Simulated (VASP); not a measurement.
# CeZn (Pm-3m) in VASP: further runs

Runs on CeZn. Level: LDA. Tasks: single point, relaxation of cell and atoms.

All numbers are computed with VASP 6.6.1; they aren't measurements. Logs are shortened: lines on timing, memory, paths and dates and some standing lists are left out, and cuts for length are marked.

### 1 The cell of the first run

The structure is cubic, space group Pm-3m (No. 221). Conventional cell: a = 3.504 Å, b = 3.504 Å, c = 3.504 Å, α = 90.00°, β = 90.00°, γ = 90.00°. Within 4.0 Å of Ce (site symmetry m-3m) lie 8 Zn at 3.03 Å and 6 Ce at 3.50 Å. Zn (site symmetry m-3m) has 8 Ce at 3.03 Å and 6 Zn at 3.50 Å within 4.0 Å.

### 2 Single point, LDA, collinear spin, ferromagnetic start

The input, INCAR:

```
SYSTEM = CeZn
ALGO = Normal
EDIFF = 1E-7
ENCUT = 520
ISIF = 2
ISMEAR = -1
ISPIN = 2
LASPH = .TRUE.
LCHARG = .FALSE.
LMAXMIX = 6
LORBIT = 11
LREAL = .FALSE.
LWAVE = .FALSE.
MAGMOM = 1 0
NBANDS = 23
NELM = 150
PREC = Accurate
SIGMA = 0.05
```

The input, KPOINTS:

```
k-points
0
G
  9 9 9
  0 0 0
```

The input, POSCAR:

```
CeZn
1.0
    3.5041337370      0.0000000000      0.0000000000
    0.0000000000      3.5041337370      0.0000000000
    0.0000000000      0.0000000000      3.5041337370
Ce Zn
1 1
Direct
    0.5000000000      0.5000000000      0.5000000000
    0.0000000000      0.0000000000      0.0000000000
```

Potentials or basis: VASP PAW LDA potentials, release 64 (Ce, Zn).

The run is started by

```console
> cat potpaw_LDA.64/Ce/POTCAR potpaw_LDA.64/Zn/POTCAR > POTCAR
> mpirun -np 1 vasp_std > vasp.out
```

OUTCAR:

```text
SYSTEM = CeZn
   EDIFF = 1E-7
   ENCUT = 520
   ISIF = 2
   ISMEAR = -1
   ISPIN = 2
   LASPH = .TRUE.
   LORBIT = 11
   LREAL = .FALSE.
   NELM = 150
   PREC = Accurate

 ion  position               nearest neighbor table
   1  0.500  0.500  0.500-   2 3.03   2 3.03   2 3.03   2 3.03   2 3.03   2 3.03   2 3.03   2 3.03

   2  0.000  0.000  0.000-   1 3.03   1 3.03   1 3.03   1 3.03   1 3.03   1 3.03   1 3.03   1 3.03

  LATTYP: Found a simple cubic cell.
 ALAT       =     3.5041337370

  Lattice vectors:

 A1 = (   3.5041337370,   0.0000000000,   0.0000000000)
 A2 = (   0.0000000000,   3.5041337370,   0.0000000000)
 A3 = (   0.0000000000,   0.0000000000,   3.5041337370)

Analysis of symmetry for initial positions (statically):
=====================================================================
 Subroutine PRICEL returns:
 Original cell was already a primitive cell.

 Routine SETGRP: Setting up the symmetry group for a
 simple cubic supercell.

 Subroutine GETGRP returns: Found 48 space group operations
 (whereof 48 operations were pure point group operations)
 out of a pool of 48 trial point group operations.

The static configuration has the point symmetry O_h .

Analysis of symmetry for dynamics (positions and initial velocities):
=====================================================================
 Subroutine PRICEL returns:
 Original cell was already a primitive cell.

 Routine SETGRP: Setting up the symmetry group for a
 simple cubic supercell.

 Subroutine GETGRP returns: Found 48 space group operations
 (whereof 48 operations were pure point group operations)
 out of a pool of 48 trial point group operations.

The dynamic configuration has the point symmetry O_h .

Analysis of structural, dynamic, and magnetic symmetry:
=====================================================================
 Subroutine PRICEL returns:
 Original cell was already a primitive cell.

 Routine SETGRP: Setting up the symmetry group for a
 simple cubic supercell.

 Subroutine GETGRP returns: Found 48 space group operations
 (whereof 48 operations were pure point group operations)
 out of a pool of 48 trial point group operations.

The overall configuration has the point symmetry O_h .

 Subroutine INISYM returns: Found 48 space group operations
 (whereof 48 operations are pure point group operations),
 and found     1 'primitive' translations

----------------------------------------------------------------------------------------

                                     Primitive cell

  volume of cell :      43.0271

  direct lattice vectors                    reciprocal lattice vectors
     3.504133737  0.000000000  0.000000000     0.285377236  0.000000000  0.000000000
     0.000000000  3.504133737  0.000000000     0.000000000  0.285377236  0.000000000
     0.000000000  0.000000000  3.504133737     0.000000000  0.000000000  0.285377236

  length of vectors
     3.504133737  3.504133737  3.504133737     0.285377236  0.285377236  0.285377236

  position of ions in fractional coordinates (direct lattice)
     0.500000000  0.500000000  0.500000000
     0.000000000  0.000000000  0.000000000

  ion indices of the primitive-cell ions
   primitive index   ion index
                 1           1
                 2           2

----------------------------------------------------------------------------------------

 KPOINTS: k-points

Automatic generation of k-mesh.
 Grid dimensions read from file:
 generate k-points for:    9    9    9

 Generating k-lattice:

  Cartesian coordinates                     Fractional coordinates (reciprocal lattice)
     0.031708582  0.000000000  0.000000000     0.111111111  0.000000000  0.000000000
     0.000000000  0.031708582  0.000000000     0.000000000  0.111111111  0.000000000
     0.000000000  0.000000000  0.031708582     0.000000000  0.000000000  0.111111111

  Length of vectors
     0.031708582  0.031708582  0.031708582

  Shift w.r.t. Gamma in fractional coordinates (k-lattice)
     0.000000000  0.000000000  0.000000000

 Subroutine IBZKPT returns following result:
 ===========================================

 Found     35 irreducible k-points:

 Following reciprocal coordinates:
            Coordinates               Weight
  0.000000  0.000000  0.000000      1.000000
  0.111111  0.000000  0.000000      6.000000
  0.222222  0.000000  0.000000      6.000000
  0.333333  0.000000  0.000000      6.000000
  0.444444  0.000000  0.000000      6.000000
  0.111111  0.111111  0.000000     12.000000
[... 16 lines left out ...]
  0.333333  0.333333  0.111111     24.000000
  0.444444  0.333333  0.111111     48.000000
 [... further k-points ...]
   k-points           NKPTS =     35   k-points in BZ     NKDIM =     35   number of bands    NBANDS=     23
   number of dos      NEDOS =    301   number of ions     NIONS =      2
   total plane-waves  NPLWV =  21952
   dimension x,y,z NGX =    28 NGY =   28 NGZ =   28
   dimension x,y,z NGXF=    56 NGYF=   56 NGZF=   56
   ions per type =               1   1
   NGX,Y,Z   is equivalent  to a cutoff of  13.28, 13.28, 13.28 a.u.
   NGXF,Y,Z  is equivalent  to a cutoff of  26.57, 26.57, 26.57 a.u.
 SYSTEM =  CeZn
   PREC   = accura    normal or accurate (medium, high low for compatibility)
   ISTART =      0    job   : 0-new  1-cont  2-samecut
   ICHARG =      2    charge: 1-file 2-atom 10-const
   ISPIN  =      2    spin polarized calculation?
   LNONCOLLINEAR =      F non collinear calculations
   LSORBIT =      F    spin-orbit coupling
   LASPH  =      T    aspherical Exc in radial PAW
   ENCUT  =  520.0 eV  38.22 Ry    6.18 a.u.   6.52  6.52  6.52*2*pi/ulx,y,z
   NELM   =    150;   NELMIN=  2; NELMDL= -5     # of ELM steps
   EDIFF  = 0.1E-06   stopping-criterion for ELM
   LREAL  =      F    real-space projection
   EDIFFG = 0.1E-05   stopping-criterion for IOM
   NSW    =      0    number of steps for IOM
   IBRION =     -1    ionic relax: 0-MD 1-quasi-New 2-CG
   NFREE  =      0    steps in history (QN), initial steepest desc. (CG)
   ISIF   =      2    stress and relaxation
   ISYM   =      2    0-nonsym 1-usesym 2-fastsym
   POTIM  = 0.5000    time-step for ionic-motion
   TEBEG  =    0.0;   TEEND  =   0.0 temperature during run
   PSTRESS=    0.0 pullay stress
   NELECT =      24.0000    total number of electrons
   NUPDOWN=      -1.0000    fix difference up-down
   EMIN   =  10.00;   EMAX   =-10.00  energy-range for DOS
   EFERMI =   0.00;   METHOD = LEGACY
   ISMEAR =    -1;   SIGMA  =   0.05  broadening in eV -4-tet -1-fermi 0-gaus
   EFERMI_NEDOS =   21; number of points for ismear=-14 and -15
   IALGO  =     38    algorithm
   IMIX   =      4    mixing-type and parameters
     AMIX     =   0.40;   BMIX     =  1.00
     AMIX_MAG =   1.60;   BMIX_MAG =  1.00
  volume/ion in A,a.u.               =      21.51       145.18
  Fermi-wavevector in a.u.,A,eV,Ry     =   1.347611  2.546616 24.708937  1.816056
  Thomas-Fermi vector in A             =   2.475348
   LORBIT       =     11    0 simple, 1 ext, 2 COOP (PROOUT), +10 PAW based schemes
   GGA     = CA    functional components
   LHFCALC =     F    Hartree Fock is set to
   AEXX    =    0.0000 exact exchange contribution
   IVDW    =     0    specifies the selected vdW correction
   LEPSILON=     F    determine dielectric tensor
   LRPA    =     F    only Hartree local field effects (RPA)
 spin polarized calculation
  energy-cutoff  :      520.00
  volume of cell :       43.03
 maximum number of plane-waves:      1189
 NGX is ok and might be reduce to    28
   NGX = 13   NGY = 13   NGZ = 13

 number of electron      24.0000024 magnetization       0.0004856

 Free energy of the ion-electron system (eV)
  ---------------------------------------------------
  ext. energy  EPLUGINS =         0.00000000
  ---------------------------------------------------
  free energy    TOTEN  =        -8.92800675 eV

  energy without entropy =       -8.89326154  energy(sigma->0) =       -8.91063414

 E-fermi :   6.4445     XC(G=0): -11.4782

 val. band max:        6.4388259728   @ k =   0.3333   0.3333   0.0000
 cond. band min:       6.4492127511   @ k =   0.4444   0.1111   0.0000
 fundamental gap:      0.0103867783
 Fermi energy:         6.4444829801

 spin component 1

 k-point     1 :       0.0000    0.0000    0.0000
  band No.  band energies     occupation
      1     -27.9656      1.00000
      2     -10.3032      1.00000
      3     -10.3032      1.00000
      4     -10.3032      1.00000
      5      -0.8729      1.00000
      6      -0.8729      1.00000
[... 15 lines left out ...]
     22      11.8516      0.00000
     23      12.6048      0.00000
[... 575 lines left out ...]
      1     -27.7552      1.00000
      2     -11.3273      1.00000
      3     -11.0434      1.00000
      4     -10.2356      1.00000
      5      -0.7692      1.00000
      6      -0.7516      1.00000
[... 15 lines left out ...]
     22      10.3361      0.00000
     23      12.9860      0.00000

 [... further k-points ...]

 spin component 2

 k-point     1 :       0.0000    0.0000    0.0000
  band No.  band energies     occupation
      1     -27.9655      1.00000
      2     -10.3031      1.00000
      3     -10.3031      1.00000
      4     -10.3031      1.00000
      5      -0.8729      1.00000
      6      -0.8729      1.00000
[... 15 lines left out ...]
     22      11.8517      0.00000
     23      12.6048      0.00000
[... 575 lines left out ...]
      1     -27.7550      1.00000
      2     -11.3272      1.00000
      3     -11.0432      1.00000
      4     -10.2354      1.00000
      5      -0.7692      1.00000
      6      -0.7516      1.00000
[... 15 lines left out ...]
     22      10.3362      0.00000
     23      12.9861      0.00000

 [... further k-points ...]
[... 5 lines left out ...]
  --------------------------------------------------------------------------------------
  -------------------------------------------------------------------------------------
  Total        0.0370408      0.0370408      0.0370408     -0.0000000     -0.0000000      0.0000000
  in kB        1.3792701      1.3792701      1.3792701     -0.0000000     -0.0000000      0.0000000
  external PRESSURE =       1.3792701 kB  Pullay stress =       0.0000000 kB

 VOLUME and BASIS-vectors are now :
 -----------------------------------------------------------------------------
  energy-cutoff  :      520.00
  volume of cell :       43.03
      direct lattice vectors                 reciprocal lattice vectors
     3.504133737  0.000000000  0.000000000     0.285377236  0.000000000  0.000000000
     0.000000000  3.504133737  0.000000000     0.000000000  0.285377236  0.000000000
     0.000000000  0.000000000  3.504133737     0.000000000  0.000000000  0.285377236

 POSITION                                       TOTAL-FORCE (eV/Angst)
 -----------------------------------------------------------------------------------
      1.75207      1.75207      1.75207         0.000000      0.000000      0.000000
      0.00000      0.00000      0.00000         0.000000      0.000000      0.000000
 -----------------------------------------------------------------------------------
    total drift:                               -0.000000      0.000000      0.000000

  FREE ENERGIE OF THE ION-ELECTRON SYSTEM (eV)
  ---------------------------------------------------
  free  energy   TOTEN  =        -8.9280067503 eV

  energy  without entropy=       -8.8932615383  energy(sigma->0) =       -8.91063414

 total charge

# of ion       s       p       d       f       tot
--------------------------------------------------
    1        2.069   5.637   1.020   1.029   9.756
    2        0.745   0.443   9.700   0.000  10.888
--------------------------------------------------
tot          2.814   6.080  10.721   1.029  20.644

 magnetization (x)

# of ion       s       p       d       f       tot
--------------------------------------------------
    1       -0.000  -0.000   0.000   0.000   0.000
    2       -0.000  -0.000   0.000   0.000  -0.000
--------------------------------------------------
tot         -0.000  -0.000   0.000   0.000   0.000
```

Run time: 100 s. Hardware: 1 thread of Intel Xeon Platinum 8259CL at 2.50GHz (Skylake/Cascade Lake), shared host; peak memory 0.2 GiB.

Results:

* Free energy: -8.9280 eV
* Pressure: 0.1 GPa
* Band gap on the k mesh: zero (filled and empty bands overlap)
* Net moment: 0.00 μB per cell
* Valence electrons inside the program's atomic spheres: Ce 9.76; Zn 10.89

Levels at points of the mesh, in eV from the Fermi level:
Spin up:
```csv
k point,band 8,band 9,band 10,band 11,band 12,band 13,band 14,band 15,band 16,band 17
"(0.00, 0.00, 0.00)",-7.08,-7.08,-6.51,-0.55,-0.55,0.33,0.33,0.33,0.35,0.35
```
Spin down:
```csv
k point,band 10,band 11,band 12,band 13,band 14,band 15
"(0.00, 0.00, 0.00)",-6.51,-0.55,-0.55,0.33,0.33,0.33
```

Caveat: the magnetic or orbital state may not be the lowest; spin-orbit coupling is left out, which moves the levels of the heavy elements; without U or exact exchange the f levels are misplaced, which can shift volumes.

### 3 Relaxation of cell and atoms, LDA, collinear spin, ferromagnetic start

This run uses another cell than the first one, of 25.33 Å³/atom, 1.177 times its volume.

The input, INCAR:

```
SYSTEM = CeZn
  PREC = Accurate
  ENCUT = 600
  EDIFF = 1E-6
  ISMEAR = -1
  SIGMA = 0.05
  LREAL = .FALSE.
  LASPH = .TRUE.
  NELM = 150
  ALGO = Normal
  ISIF = 3
  LWAVE = .FALSE.
  LCHARG = .FALSE.
  ISPIN = 2
  MAGMOM = 1 0
  LORBIT = 11
  LMAXMIX = 6
  GGA = CA
  IBRION = 2
  NSW = 100
  EDIFFG = -0.005
```

The input, KPOINTS:

```
Automatic mesh
0
G
  9 9 9
  0 0 0
```

The input, POSCAR:

```
CeZn
1.0
    3.7000000000      0.0000000000      0.0000000000
    0.0000000000      3.7000000000      0.0000000000
    0.0000000000      0.0000000000      3.7000000000
Ce Zn
1 1
Direct
    0.5000000000      0.5000000000      0.5000000000
    0.0000000000      0.0000000000      0.0000000000
```

Potentials or basis: VASP PAW LDA potentials, release 64 (Ce, Zn).

The run is started by

```console
> cat potpaw_LDA.64/Ce/POTCAR potpaw_LDA.64/Zn/POTCAR > POTCAR
> mpirun -np 1 vasp_std > vasp.out
```

Wall time 3.7 min (1 thread of Intel Xeon Platinum 8259CL at 2.50GHz (Skylake/Cascade Lake), shared host); peak memory 0.23 GiB.

Results (log left out):

* Free energy: -8.9301 eV
* Relaxed volume: 21.58 Å³/atom
* Relaxed cell: a = 3.508 Å, b = 3.508 Å, c = 3.508 Å, α = 90.00°, β = 90.00°, γ = 90.00°
* Space group after relaxing (to 0.05 Å): Pm-3m (No. 221)
* Energy gained by relaxing: 98.8 meV/atom
* Ionic steps: 3
* Pressure after relaxing: 0.0 GPa
* Band gap on the k mesh: zero (filled and empty bands overlap)
* Net moment: 0.00 μB per cell
* Valence electrons inside the program's atomic spheres: Ce 9.75; Zn 10.89

The path:
```
step  energy change (eV)  largest force (eV/Å)  pressure (GPa)  volume (Å³)
   1              0.0000                0.0000           -7.20        50.65
   2             -0.1966                0.0000            0.65        42.76
   3             -0.1976                0.0000            0.03        43.15
```

Final structure:
```xyz
2
Lattice="3.5075 0.0000 0.0000 0.0000 3.5075 0.0000 0.0000 0.0000 3.5075" Properties=species:S:1:pos:R:3 pbc="T T T"
Ce    1.7538    1.7538    1.7538
Zn    0.0000    0.0000    0.0000
```

Levels at points of the mesh, in eV from the Fermi level:
Spin up:
```csv
k point,band 10,band 11,band 12,band 13,band 14,band 15
"(0.00, 0.00, 0.00)",-6.50,-0.55,-0.55,0.33,0.33,0.33
```
Spin down:
```csv
k point,band 10,band 11,band 12,band 13,band 14,band 15
"(0.00, 0.00, 0.00)",-6.50,-0.55,-0.55,0.33,0.33,0.33
```

Caveat: the magnetic or orbital state may not be the lowest; spin-orbit coupling is left out, which moves the levels of the heavy elements; the volume moved by -15 % from the deposited cell, more than functionals usually miss; without U or exact exchange the f levels are misplaced, which can shift volumes. The state reached can hang on the start; a lower one may exist.

(Continued in part 2 of 2.)
